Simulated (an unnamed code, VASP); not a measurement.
# GaN: VASP beside the unnamed code, part 2 of 2

One calculation is typed for both programs; each brings its own data sets. How far apart do they land? The cell is taken from a series of runs on this material, whose earlier steps may have relaxed, scaled, displaced or heated it; both programs get it as it stands.

VASP 6.6.1 and the unnamed code.

So far: The starting structure; VASP: dielectric response, PBEsol.

### 3. The unnamed code: dielectric response, PBEsol

Level of this step: the unnamed code beside VASP: Kohn-Sham DFT, plane waves, PBEsol (unnamed code).

The unnamed code runs on its PAW soft_1 files.

The same cell, functional and mesh now go to the unnamed code, which takes its cutoff from its data sets.

File input.yaml:

```yaml
crystal:
  lattice:
    - [0.0, 2.2491883003, 2.2491883003]
    - [2.2491883003, 0.0, 2.2491883003]
    - [2.2491883003, 2.2491883003, 0.0]
  atoms:
    - { symbol: Ga, position: [0.0, 0.0, 0.0] }
    - { symbol: "N", position: [0.75, 0.75, 0.75] }
kpoints:
  mp_grid: { grid: [9, 9, 9] }
scf:
  occupations: { method: fixed }
hamiltonian:
  xc: pbesol
  pseudopotentials: { kind: paw, paw: { folder: soft_1 }, xc_functional: pbe }
dielectric: {}
```

Command:

```
> dft run input.yaml --threads 4 --pin off --max-ram 8192MiB --backend cpu --events-out ev --progress --plain --runs-dir out
```

Numbers of over 12 decimals in the logs are rounded to 6 here.

The program printed:

```text
Engine: dft, aarch64-unknown-linux-gnu
Pseudopotentials: kind: paw
Pseudopotential: Ga, paw, valence charge 13, recommended cutoff 420 eV (normal), soft_1/Ga.paw
Pseudopotential: N, paw, valence charge 5, recommended cutoff 420 eV (normal), soft_1/N.paw
Functional definition: PBEsol
  exchange = pbesol_x
  correlation = pbesol_c
Crystal: 2 atoms, lattice volume = 22.757 Å³
Basis set: ecut = 420 eV, 459 PW (Γ), exchange–correlation on 48×48×48 points (8 copies of the dense FFT grid, shifted against one another)
Bands: 13, of which v1, the nominal top of the filled ones, is band 9 counted from 1 (8 counted from 0)
Symmetry: 24 space group operations
k-points: 125 of 729 (irreducible under 4 space group operations, time reversal used)
Non-local potential: Ga, projectors of the file, l = 0: 2, l = 1: 2, l = 2: 3, l = 3: 1
Non-local potential: N, projectors of the file, l = 0: 2, l = 1: 2, l = 2: 1
PAW form: soft (Blöchl's): semilocal exchange-correlation on the pseudo side does not see the compensation charge
PAW frozen core: Ga, regenerated for the run's functional, and the local potential with it (the file was generated under x = pbe(κ = 0.804, μ = 0.219515), c = pbe(β = 0.066725))
PAW frozen core: N, regenerated for the run's functional, and the local potential with it (the file was generated under x = pbe(κ = 0.804, μ = 0.219515), c = pbe(β = 0.066725))
PAW one-centre angular grid: Ga, 590 points (default); XC on 64 Gauss nodes
PAW one-centre angular grid: N, 110 points (default); XC on 64 Gauss nodes
Initial density: superposition of atomic densities (chi_scale 0.1, normalization cell, long waves kept (reshape's long-wave potential 0.00 eV rms))
Initial wavefunctions: pseudopotential atomic-orbital guess
Functional: x = pbesol(κ = 0.804, μ = 0.123457), c = pbesol(β = 0.046)
SCF iter   1: F=—  HF=-4123.408677 eV  |F-HF|=—  |Δ(HF+E_count)|=         —  Δρ=1.04e-1  dr2=2.08e0  ethr=3.10e-3  ⟨swp⟩=4.0  Hψ=7164  notcnv=0  defer=187
preconditioner: auto → none  [insulator: Δε(μ)=2.508 eV  Ē_g=19.059 eV  n_scr=8 (ndim 8)  ℏωp=33.0 eV  f_vac=0.000  ε∞_Penn≈4.0]
SCF iter   2: F=—  HF=-4122.946390 eV  |F-HF|=—  |Δ(HF+E_count)|=   4.62e-1  Δρ=5.71e-2  dr2=4.40e-1  ethr=3.10e-3  ⟨swp⟩=2.2  Hψ=3878  notcnv=0  defer=57
SCF iter   3: F=—  HF=-4122.845771 eV  |F-HF|=—  |Δ(HF+E_count)|=   1.01e-1  Δρ=1.91e-2  dr2=4.15e-2  ethr=2.44e-3  ⟨swp⟩=2.0  Hψ=2273  notcnv=0  defer=248
SCF iter   4: F=—  HF=-4122.840879 eV  |F-HF|=—  |Δ(HF+E_count)|=   4.89e-3  Δρ=8.13e-3  dr2=6.53e-3  ethr=2.31e-4  ⟨swp⟩=2.0  Hψ=3158  notcnv=0  defer=248
SCF iter   5: F=—  HF=-4122.838167 eV  |F-HF|=—  |Δ(HF+E_count)|=   2.71e-3  Δρ=9.54e-4  dr2=7.95e-5  ethr=3.63e-5  ⟨swp⟩=2.0  Hψ=2895  notcnv=0  defer=248
SCF iter   6: F=—  HF=-4122.838169 eV  |F-HF|=—  |Δ(HF+E_count)|=   2.02e-6  Δρ=1.79e-4  dr2=3.95e-6  ethr=4.42e-7  ⟨swp⟩=2.0  Hψ=2861  notcnv=0  defer=207
SCF iter   7: F=—  HF=-4122.838168 eV  |F-HF|=—  |Δ(HF+E_count)|=   9.21e-7  Δρ=1.62e-5  dr2=3.05e-8  ethr=2.19e-8  ⟨swp⟩=3.0  Hψ=2766  notcnv=0
SCF iter   8: F=—  HF=-4122.838168 eV  |F-HF|=—  |Δ(HF+E_count)|=   1.18e-7  Δρ=5.97e-7  dr2=4.63e-11  ethr=1.00e-12  ⟨swp⟩=2.1  Hψ=5045  notcnv=0
SCF iter   9: F=-4122.838168 eV  HF=-4122.838168 eV  |F-HF|=0.00e0  |Δ(HF+E_count)|=  3.64e-12  Δρ=2.16e-8  dr2=7.61e-14  ethr=1.00e-12  ⟨swp⟩=1.1  Hψ=4632  notcnv=0
SCF 1 converged in 9 iterations: F = -4122.838168 eV  dr2 = 7.61e-14
  greatest PAW one-centre occupation: 0.995 electrons in one spin orbital (limit 2), on the Ga atom at site 0 (counted from 0), in its partial waves of l = 2
NSCF: frozen V_eff on 6 k-points
DFPT response loops at Γ: preconditioner auto → none (the input reference at scf.mixing.eps_inf says where Resta's filter doesn't serve); β = 0.50; Broyden in place of MSR1
── the response to a field inside a basis, on 10×10×10 k-points: an SCF that follows is theirs, and a resumed run solves both again ──
Bands: 10, of which v1, the nominal top of the filled ones, is band 9 counted from 1 (8 counted from 0)
k-points: 110 of 1000 (irreducible under 6 space group operations, time reversal used)
Initial density: handed on by an earlier stage of this run
Initial wavefunctions: pseudopotential atomic-orbital guess (no wavefunctions were taken with the density)
Eigensolver: Dense (110 Hₖ)
SCF iter   1: F=—  HF=-4122.839474 eV  |F-HF|=—  |Δ(HF+E_count)|=         —  Δρ=3.90e-4  dr2=8.52e-6  ethr=1.00e-1
preconditioner: auto → none  [insulator: Δε(μ)=2.030 eV  Ē_g=15.187 eV  n_scr=8 (ndim 8)  ℏωp=33.0 eV  f_vac=0.000  ε∞_Penn≈5.7]
SCF iter   2: F=—  HF=-4122.839474 eV  |F-HF|=—  |Δ(HF+E_count)|=   7.35e-8  Δρ=2.49e-4  dr2=4.73e-6  ethr=4.73e-8
SCF iter   3: F=—  HF=-4122.839476 eV  |F-HF|=—  |Δ(HF+E_count)|=   1.68e-6  Δρ=7.44e-5  dr2=1.16e-6  ethr=2.63e-8
SCF iter   4: F=-4122.839475 eV  HF=-4122.839475 eV  |F-HF|=2.76e-8  |Δ(HF+E_count)|=   8.99e-7  Δρ=1.63e-5  dr2=4.25e-8  ethr=6.42e-9
SCF 1 converged in 4 iterations: F = -4122.839475 eV  dr2 = 4.25e-8
DFPT response loops at Γ: mixed as the last ones told, above
SCF converged after 9 iterations
Free energy (F): -4122.838168 eV
Harris-Foulkes:  -4122.838168 eV  (|F-HF|=0.00e0)
Internal energy: -4122.838168 eV  (E = F + TS)
E sigma→0 (E₀):  -4122.838168 eV
Fermi energy:    9.585203 eV
--- Per-component energies (eV) ---
  E_band       = -6.990056
  E_kinetic    = 240.452968
  E_local      = -1409.799800  (includes V_loc(G=0)·N_el)
  E_nonlocal   = -53.813841
  E_hartree    = 891.292413
  E_xc         = -121.331415
  E_vxc        = -130.679337  (∫ρ·V_xc dr)
  E_paw        = -2080.051850  (= ΣΔE_a)
  E_vpaw       = -435.735650  (= ΣTr[D̂ρ^β])
  E_aug_tail   = 0.000778  (compensation charges beyond the density's cutoff)
  E_ewald      = -1590.478500
  E_core_change = 0.891078  (= ΣΔE_core)
  E_smearing   = -0.000000  (= −TS)
  E_closure    = 0.000000  (closes the sum)
  Σ components = -4122.838168   (vs F -4122.838168, Δ=0.00e0)
--- Band table (eV; the first three rows and the last of 125) ---
  k-point 0: bands = [... 5 lower, -3.5722, 9.5852, 9.5852, 9.5852, 11.2888, 19.8296, 19.8296, 19.8296]
  k-point 1: bands = [... 5 lower, -3.5737, 8.2861, 9.4529, 9.4529, 12.2794, 19.2312, 20.0284, 20.0284]
  k-point 2: bands = [... 5 lower, -3.5707, 6.2205, 9.1410, 9.1410, 13.4132, 18.4145, 20.2849, 20.2849]
  k-point 124: bands = [... 5 lower, -2.1853, 3.9192, 5.8821, 7.8237, 16.2750, 16.8230, 18.9734, 21.5497]
--- Dielectric response (ions clamped): 3 representative field directions + reference, inside a basis on a mesh of 1000 k-points (Σ response iterations 15) ---
  ε∞ (high-frequency dielectric tensor):
        6.003700     0.000000    -0.000000
        0.000000     6.003700     0.000000
       -0.000000     0.000000     6.003700
  Born effective charges Z* (e; rows j = field, columns β = displacement):
    site 0:
         2.65789   -0.00000    0.00000
        -0.00000    2.65789    0.00000
         0.00000    0.00000    2.65789
    site 1:
        -2.65789    0.00000   -0.00000
         0.00000   -2.65789   -0.00000
        -0.00000   -0.00000   -2.65789
  Z* charge neutrality: 7.405e-5 e pre-enforcement
  solved inside a basis spanned on kpoints, on 10×10×10 k-points, its susceptibility summed on 14×14×14: ε∞ is read to err by 1.8e-2, Z* by 1.4e-2 e (field_mesh: kpoints solves on kpoints); Z* is corrected for what the basis lacks
```

Wall time 11 s (4 threads of Arm Neoverse V1, shared host); peak memory 0.43 GiB.

### 4. Side by side

Known differences besides the potentials themselves: fixed occupations in the unnamed code, narrow Gaussian smearing in VASP; VASP's response is taken on the typed mesh, the unnamed code refines its own for the field response alone; the cutoff is 420 eV in the unnamed code and 520 eV in VASP; the unnamed code makes its cores anew for this functional, VASP keeps those of its PBE data sets; VASP's log repeats an internal error in its field response. Total energies have different zeros and are not compared.

The two programs side by side:

| quantity | unnamed code | VASP | difference |
| --- | --- | --- | --- |
| ε∞ xx | 6.00 | 6.11 | -1.69 % |
| ε∞ yy | 6.00 | 6.11 | -1.69 % |
| ε∞ zz | 6.00 | 6.11 | -1.69 % |

### 5. Results

| Quantity | Value |
| --- | --- |
| difference in ε∞ xx (dielectric response, PBEsol) | -1.7 % |

In words: The difference in ε∞ xx is -1.7 % (dielectric response, PBEsol), within the 5 % picked in this series as the mark of a large difference. Such differences can come from data sets, numerical settings and the points named under the comparisons, not from the functional's error against experiment.

[Lines on the potential files, build, host, timing and source positions are cut from VASP's logs without a mark.]

[Logs are printed without paths, hosts, clocks, repeated set-up lines and the standing remarks that a program may print on its own settings, such as how far it seeks lower states.]

[Hosts, paths, dates, database ids (printed as entryN), source tags and the programs' standing remarks are cut or masked in the printed files.]

[VASP runs that did not converge can be left out without a line of their own.]
